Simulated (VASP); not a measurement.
# SbAs (R-3m) in VASP: notebook

One crystal, SbAs, is run at these levels: PBE, LDA; tasks: single point.

All numbers are computed with VASP 6.6.1; they aren't measurements. Logs are shortened: lines on timing, memory, paths and dates and some standing lists are left out, and cuts for length are marked.

## (1) The structure

It takes space group R-3m (No. 166, trigonal). The conventional cell has a = 4.025 Å, b = 4.025 Å, c = 10.837 Å, α = 90.00°, β = 90.00°, γ = 120.00°. Sb (site symmetry -3m) is surrounded by 6 As at 2.94 Å. As (site symmetry -3m) is surrounded by 6 Sb at 2.94 Å.

Measurements of this composition are mostly on another form, of space group No. 160.

## (2) Single point, PBE

Contents of INCAR:

```
SYSTEM = SbAs
PREC = Accurate
ENCUT = 520
EDIFF = 1E-6
ISMEAR = -1
SIGMA = 0.03
LREAL = .FALSE.
LASPH = .TRUE.
NELM = 100
ALGO = Normal
ISIF = 2
LWAVE = .FALSE.
LCHARG = .TRUE.
GGA = PE
LELF = .TRUE.
LVHAR = .TRUE.
NBANDS = 12
```

Contents of KPOINTS:

```
Automatic mesh
0
G
  6 6 6
  0 0 0
```

Contents of POSCAR:

```
SbAs
1.0
    2.0127500000      1.1620617543      3.6123333333
   -2.0127500000      1.1620617543      3.6123333333
    0.0000000000     -2.3241235086      3.6123333333
Sb As
1 1
Direct
    0.5000000000      0.5000000000      0.5000000000
    0.0000000000      0.0000000000      0.0000000000
```

Potentials or basis: VASP PAW PBE potentials, release 64 (Sb, As).

Command:

```
> cat potpaw_PBE.64/Sb/POTCAR potpaw_PBE.64/As/POTCAR > POTCAR
> mpirun -np 1 vasp_std > vasp.out
```

OUTCAR:

```text
SYSTEM = SbAs
   PREC = Accurate
   ENCUT = 520
   EDIFF = 1E-6
   ISMEAR = -1
   LREAL = .FALSE.
   LASPH = .TRUE.
   NELM = 100
   ISIF = 2
   GGA = PE

 ion  position               nearest neighbor table
   1  0.500  0.500  0.500-   2 2.94   2 2.94   2 2.94   2 2.94   2 2.94   2 2.94
   2  0.000  0.000  0.000-   1 2.94   1 2.94   1 2.94   1 2.94   1 2.94   1 2.94

  LATTYP: Found a trigonal (rhomboedric) cell.
 ALAT       =     4.2954047765
 COS(alpha) =     0.5608615397

  Lattice vectors:

 A1 = (   2.0127500000,   1.1620617543,   3.6123333333)
 A2 = (  -2.0127500000,   1.1620617543,   3.6123333333)
 A3 = (   0.0000000000,  -2.3241235086,   3.6123333333)

Analysis of symmetry for initial positions (statically):
=====================================================================
 Subroutine PRICEL returns:
 Original cell was already a primitive cell.

 Routine SETGRP: Setting up the symmetry group for a
 trigonal (rhombohedral) supercell.

 Subroutine GETGRP returns: Found 12 space group operations
 (whereof 12 operations were pure point group operations)
 out of a pool of 12 trial point group operations.

The static configuration has the point symmetry D_3d.

Analysis of symmetry for dynamics (positions and initial velocities):
=====================================================================
 Subroutine PRICEL returns:
 Original cell was already a primitive cell.

 Routine SETGRP: Setting up the symmetry group for a
 trigonal (rhombohedral) supercell.

 Subroutine GETGRP returns: Found 12 space group operations
 (whereof 12 operations were pure point group operations)
 out of a pool of 12 trial point group operations.

The dynamic configuration has the point symmetry D_3d.

 Subroutine INISYM returns: Found 12 space group operations
 (whereof 12 operations are pure point group operations),
 and found     1 'primitive' translations

----------------------------------------------------------------------------------------

                                     Primitive cell

  volume of cell :      50.6942

  direct lattice vectors                    reciprocal lattice vectors
     2.012750000  1.162061754  3.612333333     0.248416346  0.143423244  0.092276460
    -2.012750000  1.162061754  3.612333333    -0.248416346  0.143423244  0.092276460
     0.000000000 -2.324123509  3.612333333     0.000000000 -0.286846488  0.092276460

  length of vectors
     4.295404777  4.295404777  4.295404777     0.301323502  0.301323502  0.301323502

[... 89 lines left out ...]
   TEBEG  =    0.0;   TEEND  =   0.0 temperature during run
   PSTRESS=    0.0 pullay stress
   NELECT =      10.0000    total number of electrons
   NUPDOWN=      -1.0000    fix difference up-down
   EMIN   =  10.00;   EMAX   =-10.00  energy-range for DOS
   EFERMI =   0.00;   METHOD = LEGACY
   ISMEAR =    -1;   SIGMA  =   0.03  broadening in eV -4-tet -1-fermi 0-gaus
   EFERMI_NEDOS =   21; number of points for ismear=-14 and -15
   IALGO  =     38    algorithm
   IMIX   =      4    mixing-type and parameters
     AMIX     =   0.40;   BMIX     =  1.00
     AMIX_MAG =   1.60;   BMIX_MAG =  1.00
  volume/ion in A,a.u.               =      25.35       171.05
  Fermi-wavevector in a.u.,A,eV,Ry     =   0.952991  1.800892 12.356700  0.908192
  Thomas-Fermi vector in A             =   2.081605
   LORBIT       =      0    0 simple, 1 ext, 2 COOP (PROOUT), +10 PAW based schemes
   GGA     = PE    functional components
   LHFCALC =     F    Hartree Fock is set to
   AEXX    =    0.0000 exact exchange contribution
   IVDW    =     0    specifies the selected vdW correction
   LEPSILON=     F    determine dielectric tensor
   LRPA    =     F    only Hartree local field effects (RPA)
 non-spin polarized calculation
  energy-cutoff  :      520.00
  volume of cell :       50.69
 maximum number of plane-waves:      1394
   NGX = 15   NGY = 15   NGZ = 15

 number of electron      10.0000000 magnetization

 Free energy of the ion-electron system (eV)
  ---------------------------------------------------
  ext. energy  EPLUGINS =         0.00000000
  ---------------------------------------------------
  free energy    TOTEN  =        -8.66718989 eV

  energy without entropy =       -8.66526474  energy(sigma->0) =       -8.66622731

 E-fermi :   6.4836     XC(G=0):  -9.8793

 val. band max:        6.4050879028   @ k =   0.1667   0.1667   0.0000
 cond. band min:       6.5553305876   @ k =  -0.3333   0.5000   0.3333
 fundamental gap:      0.1502426848
 Fermi energy:         6.4835522003

 k-point     1 :       0.0000    0.0000    0.0000
  band No.  band energies     occupation
      1      -6.9717      2.00000
      2       1.2204      2.00000
      3       3.9316      2.00000
      4       5.1120      2.00000
      5       5.1120      2.00000
      6       9.9345      0.00000
      7       9.9345      0.00000
      8      10.3745      0.00000
      9      11.1249      0.00000
     10      12.2468      0.00000
     11      12.2468      0.00000
     12      14.0984      0.00000
[... 331 lines left out ...]
 k-point    24 :      -0.3333    0.5000    0.1667
  band No.  band energies     occupation
      1      -4.1957      2.00000
      2      -2.3574      2.00000
      3       0.8659      2.00000
      4       1.9261      2.00000
      5       4.7206      2.00000
      6       8.6645      0.00000
      7      10.5321      0.00000
      8      12.2322      0.00000
      9      12.8462      0.00000
     10      14.6093      0.00000
     11      17.2171      0.00000
     12      18.6514      0.00000

 [... further k-points ...]

------------------------ aborting loop because EDIFF is reached ----------------------------------------

  FORCE on cell =-STRESS in cart. coord.  units (eV):
  Direction    XX          YY          ZZ          XY          YZ          ZX
  --------------------------------------------------------------------------------------
  -------------------------------------------------------------------------------------
  Total        0.0620377      0.0620377     -1.1463205     -0.0000000     -0.0000000      0.0000000
  in kB        1.9606873      1.9606873    -36.2291820     -0.0000000     -0.0000000      0.0000000
  external PRESSURE =     -10.7692691 kB  Pullay stress =       0.0000000 kB

 VOLUME and BASIS-vectors are now :
 -----------------------------------------------------------------------------
  energy-cutoff  :      520.00
  volume of cell :       50.69
      direct lattice vectors                 reciprocal lattice vectors
     2.012750000  1.162061754  3.612333333     0.248416346  0.143423244  0.092276460
    -2.012750000  1.162061754  3.612333333    -0.248416346  0.143423244  0.092276460
     0.000000000 -2.324123509  3.612333333     0.000000000 -0.286846488  0.092276460

 POSITION                                       TOTAL-FORCE (eV/Angst)
 -----------------------------------------------------------------------------------
      0.00000      0.00000      5.41850         0.000000     -0.000000      0.000000
      0.00000      0.00000      0.00000        -0.000000      0.000000      0.000000
 -----------------------------------------------------------------------------------
    total drift:                               -0.000000     -0.000000     -0.000000

  FREE ENERGIE OF THE ION-ELECTRON SYSTEM (eV)
  ---------------------------------------------------
  free  energy   TOTEN  =        -8.6671898868 eV

  energy  without entropy=       -8.6652647425  energy(sigma->0) =       -8.66622731
```

stdout:

```text
POSCAR found type information on POSCAR SbAs
 POSCAR found :  2 types and       2 ions
 scaLAPACK will be used
 LDA part: xc-table for (Slater+PW92), standard interpolation
 POSCAR, INCAR and KPOINTS ok, starting setup
 FFT: planning ... GRIDC
 FFT: planning ... GRID_SOFT
 FFT: planning ... GRID
 WAVECAR not read
 entering main loop
```

It took 7.1 s on 1 thread of Intel Xeon 6975P-C (Granite Rapids), shared host; peak memory 0.18 GiB.

What came out:

| Property | Result |
| --- | --- |
| Free energy | -8.6672 eV |
| Pressure | -1.1 GPa |
| Band gap on the k mesh | none (metal or under the smearing width) |

Levels at points of the mesh, in eV from the Fermi level:
| k point | band 3 | band 4 | band 5 | band 6 | band 7 | band 8 |
| --- | --- | --- | --- | --- | --- | --- |
| (0.00, 0.00, 0.00) | -2.55 | -1.37 | -1.37 | 3.45 | 3.45 | 3.89 |
| (0.50, 0.00, 0.00) | -1.36 | -0.96 | -0.88 | -0.20 | -0.14 | 0.36 |
| (0.50, 0.50, 0.00) | -6.04 | -4.16 | -3.40 | 2.42 | 5.23 | 5.48 |
| (0.50, 0.50, 0.50) | -0.58 | -0.58 | 0.23 | 0.23 | 0.35 | 1.16 |

Spin-orbit coupling is left out, which matters for the levels of Sb.

## (3) Single point, LDA

Contents of INCAR:

```
ALGO = Normal
EDIFF = 1E-6
ENCUT = 520
GGA = CA
ISIF = 2
ISMEAR = 1
LASPH = T
LCHARG = F
LREAL = F
LWAVE = F
NBANDS = 12
NELM = 100
PREC = Accurate
SIGMA = 0.1
```

Contents of KPOINTS:

```
k-points
0
Gamma
  8 8 8
```

POSCAR is that of step 2.

Potentials or basis: VASP PAW LDA potentials, release 64 (Sb, As).

Command:

```
> cat potpaw_LDA.64/Sb/POTCAR potpaw_LDA.64/As/POTCAR > POTCAR
> mpirun -np 1 vasp_std > vasp.out
```

Wall time 9.2 s (1 thread of Intel Xeon 6975P-C (Granite Rapids), shared host); peak memory 0.18 GiB.

It converged, with:

```yaml
Free_energy: -10.0598 eV
Pressure: -5.4 GPa
Band_gap_on_the_k_mesh: none (metal or under the smearing width)
```

Stress tensor (GPa, compression positive):
```
-4.01  0.00  0.00
 0.00 -4.01  0.00
 0.00  0.00 -8.14
```

Levels at points of the mesh, in eV from the Fermi level:
```
           k point  band 1  band 2  band 3  band 4  band 5  band 6  band 7  band 8  band 9  band 10
(0.00, 0.00, 0.00)  -13.37   -5.27   -2.44   -1.27   -1.27    3.50    3.50    3.93    4.75     5.87
(0.50, 0.00, 0.00)  -10.97   -9.82   -1.24   -0.88   -0.76   -0.10   -0.08    0.42    8.27     8.69
(0.50, 0.50, 0.00)  -10.90   -7.86   -5.92   -4.05   -3.29    2.52    5.26    5.50    6.98     9.66
(0.50, 0.50, 0.50)  -11.26  -10.25   -0.46   -0.46    0.32    0.32    0.39    1.21    8.39     9.32
```

Spin-orbit coupling is left out, which matters for the levels of Sb.
